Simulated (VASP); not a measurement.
## A VASP study of SrCuSe2 (RPBE + D3(BJ)): structure first, properties next

Wanted: the relaxed cell of SrCuSe2 and its properties. The steps: first try, rough relaxation of the start cell, full relaxation (RPBE + D3(BJ)), density, ELF and potential (RPBE + D3(BJ)), band structure (RPBE + D3(BJ)), density of states (RPBE + D3(BJ)) and zone-centre phonons (RPBE + D3(BJ)). The cell is invented: it takes the structure of a Materials Project entry for BaCuS2 (space group 119 there), with some of its atoms replaced by other elements, volume scaled by an estimate. It may not be a known or stable phase.

Method: RPBE with D3(BJ), no spin polarisation; plane waves and PAW (Sr_sv, Se, Cu); invented cell, in VASP 6.6.1.

This is a report of a sequence of runs, with most program output left out.

**1. Starting point**

Before any relaxation, the start is as follows. Symmetry: I-4m2, No. 119, tetragonal system. The conventional cell has a = 3.981 Å, b = 3.981 Å, c = 10.976 Å, α = 90.00°, β = 90.00°, γ = 90.00°. Sr has 10 Se at 3.24 to 3.89 Å and 4 Cu at 3.39 Å nearest. Nearest to Se lie 2 Cu at 2.30 Å and 5 Sr at 3.24 to 3.89 Å. Nearest to Cu lie 4 Se at 2.30 Å. It derives from BaCuS2. it takes the structure of a Materials Project entry for BaCuS2 (space group 119 there), with some of its atoms replaced by other elements, volume scaled by an estimate. Farther neighbours and most contacts between anions are not listed.

Structure file:

```cif
data_structure
_symmetry_space_group_name_H-M 'I-4m2'
_symmetry_Int_Tables_number 119
_cell_length_a 3.9811
_cell_length_b 3.9811
_cell_length_c 10.9762
_cell_angle_alpha 90.000
_cell_angle_beta 90.000
_cell_angle_gamma 90.000
_cell_volume 173.96
loop_
_atom_site_label
_atom_site_type_symbol
_atom_site_symmetry_multiplicity
_atom_site_Wyckoff_symbol
_atom_site_fract_x
_atom_site_fract_y
_atom_site_fract_z
_atom_site_occupancy
Sr1 Sr 2 a 0.00000 0.00000 0.00000 1
Se1 Se 4 e 0.50000 0.50000 0.14552 1
Cu1 Cu 2 c 0.00000 0.50000 0.25000 1
```

**2. First try**

This run is made with a changed input; what comes of it follows.

Input file INCAR:

```
SYSTEM = SrCuSe2
PREC = Accurate
ENCUT = 400
EDIFF = 1E-06
NELM = 56
ISMEAR = 0
SIGMA = 0.05
LREAL = .FALSE.
ALGO = Normal
GGA = RP
IVDW = 12
NBANDS = 22
LORBIT = 11
LWAVE = .FALSE.
LCHARG = .FALSE.
KPAR = 2
IBRION = 1
NSW = 30
ISIF = 3
EDIFFG = -0.01
POTIM = 2
```

Input file POSCAR:

```
SrCuSe2
1.0
   -1.9905550000      1.9905550000      5.4880760000
    1.9905550000     -1.9905550000      5.4880760000
    1.9905550000      1.9905550000     -5.4880760000
Sr Se Cu
1 2 1
Direct
    0.0000000000      0.0000000000      0.0000000000
    0.6455160000      0.6455160000      0.0000000000
    0.3544840000      0.3544840000      0.0000000000
    0.7500000000      0.2500000000      0.5000000000
```

Input file KPOINTS:

```
Automatic mesh
0
Gamma
9 9 9
0 0 0
```

The projector-augmented-wave data sets are Sr_sv, Se and Cu (PBE family, release 64).

The run is started by

```
$ mpirun -np 2 vasp_std
```

Run time: 4.1 min. Hardware: 2 MPI ranks of AMD EPYC 9R45, shared host; peak memory 0.66 GiB.

The run was stopped at its time limit, by a STOPCAR file.

By then 3 ionic steps had been finished.

The fault in the input: ionic step far too long (POTIM = 2.0 and IBRION = 1). Lower POTIM, or use IBRION = 2.

**3. Rough relaxation of the start cell**

The start is only an estimate, so a cheap relaxation brings it near a minimum before any careful run.

Input file INCAR:

```
SYSTEM = SrCuSe2
PREC = Normal
ENCUT = 400
EDIFF = 1E-05
NELM = 60
ISMEAR = 0
SIGMA = 0.05
LREAL = .FALSE.
ALGO = Fast
GGA = RP
IVDW = 12
NBANDS = 22
LORBIT = 11
LWAVE = .FALSE.
LCHARG = .FALSE.
KPAR = 2
IBRION = 2
NSW = 40
ISIF = 3
EDIFFG = -0.04
```

POSCAR is that of step 2.

Input file KPOINTS:

```
Automatic mesh
0
Gamma
6 6 6
0 0 0
```

The run is started by

```
$ mpirun -np 2 vasp_std
```

It took 2.8 min on 2 MPI ranks; peak memory 0.42 GiB.

This run has no spin polarisation, although Cu can carry a moment. Its electron count is odd, so without a moment it is a metal by construction. The k-mesh is coarse for a metal. LASPH is off, so gradient terms of the non-spherical density inside the spheres are left out; for open d or f shells this can shift gaps and moments. This relaxation is a rough one on cheap settings, only to bring the start near its minimum. The PAW data sets were made with PBE, which is usual practice but a small mismatch for other functionals. After so large a change of volume the plane waves of the start cell no longer fit, so the final stress carries a basis-set error. The run keeps the 8 symmetry operations of its start, so it cannot find a distortion of lower symmetry.

Relaxation path:

| step | energy less that of the first step (eV) | largest force (eV/Å) | pressure (GPa) | volume (Å³) |
| --- | --- | --- | --- | --- |
| 1 | 0.0000 | 1.4246 | -10.49 | 86.98 |
| 2 | 0.4801 | 1.7840 | 11.33 | 70.26 |
| 3 | -0.5649 | 1.5029 | -1.04 | 75.97 |
| 4 | -0.5869 | 1.4817 | 1.17 | 74.24 |
| 5 | -0.5885 | 1.4676 | 2.29 | 73.49 |
| 6 | -0.7117 | 0.0736 | 3.06 | 73.30 |
| 7 | -0.7124 | 0.0499 | 1.93 | 73.31 |
| 8 | -0.7163 | 0.0568 | -1.26 | 75.56 |
| 9 | -0.7202 | 0.0540 | -0.35 | 74.59 |
| 10 | -0.7200 | 0.0523 | 0.27 | 74.42 |
| 11 | -0.7201 | 0.0533 | 0.10 | 74.51 |
| 12 | -0.7201 | 0.0530 | -0.05 | 74.54 |
| 13 | -0.7207 | 0.0307 | 0.13 | 74.53 |
| 14 | -0.7216 | 0.0310 | 0.25 | 74.53 |
| 15 | -0.7216 | 0.0214 | -0.07 | 74.77 |

| conventional cell, symmetrised | before | after | change |
| --- | --- | --- | --- |
| a (Å) | 3.981 | 3.808 | -4.3 % |
| b (Å) | 3.981 | 3.808 | -4.3 % |
| c (Å) | 10.976 | 10.311 | -6.1 % |
| volume (Å³/atom) | 21.75 | 18.69 | -14.0 % |

The atoms that moved most (Å, as changes of fractional coordinates times the final cell):

| atom | dx | dy | dz | length |
| --- | --- | --- | --- | --- |
| Se2 | 0.000 | 0.000 | -0.134 | 0.134 |
| Se3 | 0.000 | 0.000 | 0.134 | 0.134 |

Final coordinates:

```
Sr Se Cu
1.0
    -1.90413    1.90413    5.15551
     1.90413   -1.90413    5.15551
     1.90413    1.90413   -5.15551
Sr Se Cu
1 2 1
Direct
  0.00000 0.00000 0.00000
  0.63247 0.63247 0.00000
  0.36753 0.36753 0.00000
  0.75000 0.25000 0.50000
```

Numbers from this step:

- electrons: 33
- bands: 22
- irreducible k-points: 30
- symmetry operations: 8
- free energy (TOTEN): -23.16 eV
- energy at zero smearing: -23.16 eV
- Fermi energy: 5.909 eV
- pressure: -0.07205 GPa
- metallic: yes
- SCF cycles over all ionic steps: 200

It ends with a largest force of 0.021 eV/Å and a pressure of -0.07 GPa.

**4. Full relaxation (RPBE + D3(BJ))**

Properties are meant for the cell that this level of theory prefers, so cell and atoms are relaxed first (ISIF = 3) until forces and stress are small; EDIFFG sets the threshold.

Input file INCAR:

```
SYSTEM = SrCuSe2
PREC = Accurate
ENCUT = 400
EDIFF = 1E-06
NELM = 100
ISMEAR = 0
SIGMA = 0.05
LREAL = .FALSE.
ALGO = Normal
GGA = RP
IVDW = 12
NBANDS = 22
LORBIT = 11
LWAVE = .FALSE.
LCHARG = .FALSE.
KPAR = 2
IBRION = 2
NSW = 60
ISIF = 3
EDIFFG = -0.01
```

Input file POSCAR:

```
SrCuSe2
1.0
   -1.9041335917      1.9041335917      5.1555134961
    1.9041335917     -1.9041335917      5.1555134961
    1.9041335917      1.9041335917     -5.1555134961
Sr Se Cu
1 2 1
Direct
    0.0000000000      0.0000000000      0.0000000000
    0.6324738489      0.6324738489      0.0000000000
    0.3675261511      0.3675261511      0.0000000000
    0.7500000000      0.2500000000      0.5000000000
```

Input file KPOINTS:

```
Automatic mesh
0
Gamma
10 10 10
0 0 0
```

The run is started by

```
$ mpirun -np 2 vasp_std
```

Wall time 5.5 min (2 MPI ranks); peak memory 0.64 GiB; 11 min of CPU time.

Relaxation path:

| step | energy less that of the first step (eV) | largest force (eV/Å) | pressure (GPa) | volume (Å³) |
| --- | --- | --- | --- | --- |
| 1 | 0.0000 | 0.0096 | -0.37 | 74.77 |
| 2 | 0.0001 | 0.0060 | 0.46 | 74.30 |
| 3 | -0.0002 | 0.0079 | 0.08 | 74.56 |
| 4 | -0.0002 | 0.0081 | 0.02 | 74.59 |
| 5 | -0.0002 | 0.0082 | 0.00 | 74.58 |
| 6 | -0.0002 | 0.0083 | 0.01 | 74.57 |
| 7 | -0.0002 | 0.0082 | 0.02 | 74.57 |
| 8 | -0.0003 | 0.0076 | 0.02 | 74.57 |
| 9 | -0.0004 | 0.0057 | 0.07 | 74.56 |

| conventional cell, symmetrised | before | after | change |
| --- | --- | --- | --- |
| a (Å) | 3.808 | 3.811 | +0.1 % |
| b (Å) | 3.808 | 3.811 | +0.1 % |
| c (Å) | 10.311 | 10.267 | -0.4 % |
| volume (Å³/atom) | 18.69 | 18.64 | -0.3 % |

Final coordinates:

```
Sr Se Cu
1.0
    -1.90554    1.90554    5.13375
     1.90554   -1.90554    5.13375
     1.90554    1.90554   -5.13375
Sr Se Cu
1 2 1
Direct
  0.00000 0.00000 0.00000
  0.63264 0.63264 0.00000
  0.36736 0.36736 0.00000
  0.75000 0.25000 0.50000
```

Numbers from this step:

```
irreducible k-points            : 102
free energy (TOTEN)             : -23.15 eV
energy at zero smearing         : -23.15 eV
Fermi energy                    : 5.976 eV
pressure                        : 0.07014 GPa
SCF cycles over all ionic steps : 62
```

It ends with a largest force of 0.006 eV/Å and a pressure of 0.07 GPa.

**5. Density, ELF and potential (RPBE + D3(BJ))**

The relaxed cell gets a fresh self-consistent run, on a basis set for its own volume, to fix the density and to check the remaining stress.

INCAR: that of step 4 with these lines changed.

```diff
@@ -14,7 +14,5 @@
 LWAVE = .FALSE.
-LCHARG = .FALSE.
-KPAR = 2
-IBRION = 2
-NSW = 60
-ISIF = 3
-EDIFFG = -0.01
+LCHARG = .TRUE.
+ISIF = 2
+LELF = .TRUE.
+LVHAR = .TRUE.
```

Input file POSCAR:

```
SrCuSe2
1.0
   -1.9055426902      1.9055426902      5.1337452536
    1.9055426902     -1.9055426902      5.1337452536
    1.9055426902      1.9055426902     -5.1337452536
Sr Se Cu
1 2 1
Direct
    0.0000000000      0.0000000000      0.0000000000
    0.6326392083      0.6326392083      0.0000000000
    0.3673607917      0.3673607917      0.0000000000
    0.7500000000      0.2500000000      0.5000000000
```

KPOINTS is that of step 4.

The run is started by

```
$ mpirun -np 2 vasp_std
```

Elapsed: 97 s, on 2 MPI ranks; peak memory 0.48 GiB.

This step gave:

```yaml
scf_cycles: 17
pressure: -0.1037 GPa
```

Valence electrons inside each PAW sphere by angular momentum. Sphere charges, by row:

| atom | s (e) | p (e) | d (e) | tot (e) |
| --- | --- | --- | --- | --- |
| Sr1 | 2.016 | 5.826 | 0.32 | 8.161 |
| Se2 | 1.456 | 2.466 | 0.067 | 3.99 |
| Se3 | 1.456 | 2.466 | 0.067 | 3.99 |
| Cu4 | 0.471 | 0.549 | 9.218 | 10.24 |

ELF in the ab plane of the cell as run, not the conventional one, at fractional z = 0.000, with atoms of Sr and Se within 0.2 Å of it. It is the smooth field of the valence electrons, not physical close to the nuclei.

Ten even steps from '_' (0.05) to '@' (0.86), each cell a mean:
```
**##@@**__..----::::..____--%%%%
@@@@@@##..::**##**++--::____==%%
##%%%%++..::%%@@@@%%##++::____--
..----::__::%%@@@@@@@@%%++::____
____..____..**@@@@####%%%%++::__
..--++**++----##@@**==##@@##--..
::++%%@@@@##====##%%**##@@%%++::
::==%%@@@@@@%%++==##@@@@@@@@**::
..--##@@@@%%%%%%++==##@@@@@@##--
..::**%%%%++**%%%%==--**%%%%**--
....==##%%##++%%@@##--..::::::..
____::++%%%%%%@@@@@@++____....__
::____::++##%%@@@@@@**__::++##**
%%==____::==**##%%%%++..--%%@@@@
%%@@==____..::--==++--__--%%@@##
**%%%%::__......::::..__..##@@**
```
Columns run along a (5.8 Å), rows up along b (5.8 Å). Atoms in or near the plane, at fractional coordinates: Sr at (0.00, 0.00), Se at (0.63, 0.63), Se at (0.37, 0.37).

Electrostatic potential energy in the ab plane of the cell as run, not the conventional one, at fractional z = 0.000, with atoms of Sr and Se within 0.2 Å of it. With pseudopotentials it is smooth inside the atoms' cores, unlike the true potential.

Ten even steps from '_' (-49 eV) to '@' (2 eV), each cell a mean:
```
====**##@@@@@@@@@@@@@@@@@@%%**++
++++**##%%@@@@@@@@@@@@@@@@@@%%**
##****##%%@@@@%%**##%%@@@@@@@@%%
%%%%%%%%@@@@%%++....--##@@@@@@@@
@@@@@@@@@@@@@@++__..__::##@@@@@@
@@@@@@@@@@@@@@##..::++__--%%@@@@
@@@@@@%%##%%@@@@**..::....##@@@@
@@@@%%++::::**%%%%**..__..**@@@@
@@@@%%==__....++%%@@##++++%%@@@@
@@@@@@++__==--..**@@@@@@%%@@@@@@
@@@@@@%%--..==..::%%@@@@@@@@@@@@
@@@@@@@@%%--____::##@@@@@@%%%%@@
%%@@@@@@@@%%++==++%%@@@@%%######
**%%@@@@@@@@@@%%%%@@@@@@%%******
++**%%@@@@@@@@@@@@@@@@@@%%**++==
--++**%%@@@@@@@@@@@@@@@@%%##++==
```
Columns run along a (5.8 Å; values clipped at the 3rd and 97th percentile), rows up along b (5.8 Å). Atoms in or near the plane, at fractional coordinates: Sr at (0.00, 0.00), Se at (0.63, 0.63), Se at (0.37, 0.37).

Valence density in the ab plane of the cell as run, not the conventional one, at fractional z = 0.000, with atoms of Sr and Se within 0.2 Å of it. It is the smooth field of the valence electrons, not physical close to the nuclei.

Ten even steps from '0' (-0.2 e/Å³) to '9' (3.3 e/Å³), each cell a mean:
```
9952000110000137
6752101111100013
2332111222110001
0111011222211000
0000001221121100
0011111121012110
0111211122112210
0112222112222211
0112222211122211
0012200221111110
0011210221101100
0001122222100110
1000112221101222
3100011111101355
7410000111001379
9731000000000269
```
Columns run along a (5.8 Å), rows up along b (5.8 Å). Atoms in or near the plane, at fractional coordinates: Sr at (0.00, 0.00), Se at (0.63, 0.63), Se at (0.37, 0.37).

In this run the pressure is -0.10 GPa, small enough to go on.

**6. Band structure (RPBE + D3(BJ))**

Levels along the symmetry lines show where the bands peak and cross; KPOINTS_OPT computes them in the converged potential.

Input file INCAR:

```
SYSTEM = SrCuSe2
PREC = Accurate
ENCUT = 400
EDIFF = 1E-06
NELM = 100
ISMEAR = 0
SIGMA = 0.05
LREAL = .FALSE.
ALGO = Normal
GGA = RP
IVDW = 12
NBANDS = 30
LORBIT = 11
LWAVE = .FALSE.
LCHARG = .FALSE.
KPAR = 2
```

POSCAR is that of step 5.

KPOINTS is that of step 5.

Input file KPOINTS_OPT:

```
Line mode
16
Line-mode
Reciprocal
  0.00000000   0.00000000   0.00000000 GAMMA
  0.00000000   0.00000000   0.50000000 X

  0.00000000   0.00000000   0.50000000 X
 -0.06888723   0.06888723   0.50000000 Y

 -0.06888723   0.06888723   0.50000000 Y
 -0.28444362   0.28444362   0.28444362 S

 -0.28444362   0.28444362   0.28444362 S
  0.00000000   0.00000000   0.00000000 GAMMA

  0.00000000   0.00000000   0.00000000 GAMMA
  0.50000000   0.50000000  -0.50000000 Z

  0.50000000   0.50000000  -0.50000000 Z
  0.28444362   0.71555638  -0.28444362 S1

  0.28444362   0.71555638  -0.28444362 S1
  0.00000000   0.50000000   0.00000000 N

  0.00000000   0.50000000   0.00000000 N
  0.25000000   0.25000000   0.25000000 P

  0.25000000   0.25000000   0.25000000 P
  0.50000000   0.50000000  -0.06888723 Y1

  0.50000000   0.50000000  -0.06888723 Y1
  0.50000000   0.50000000  -0.50000000 Z

  0.00000000   0.00000000   0.50000000 X
  0.25000000   0.25000000   0.25000000 P
```

The run is started by

```
$ mpirun -np 2 vasp_std
```

Run time: 3.7 min. Hardware: 2 MPI ranks; peak memory 0.81 GiB; 7.4 min of CPU time.

Spin-orbit coupling is off here; it would split degenerate levels.

Numbers from this step:

| Quantity | Value |
| --- | --- |
| SCF cycles | 18 |
| bands | 30 |
| pressure | -0.05998 GPa |

(Part 1 of 2 ends here.)

[Lines on the potential files, build, host, timing and source positions are cut from VASP's logs without a mark.]

[Logs are printed without paths, hosts, clocks, repeated set-up lines and the standing remarks that a program may print on its own settings, such as how far it seeks lower states.]

[Hosts, paths, dates, database ids (printed as entryN), source tags and the programs' standing remarks are cut or masked in the printed files.]

[A measured line is paired with the nearest computed mode of its activity, which favours agreement.]

[In band tables of VASP the shares of atoms and orbitals are scaled to a sum of 1 inside the atoms' spheres.]
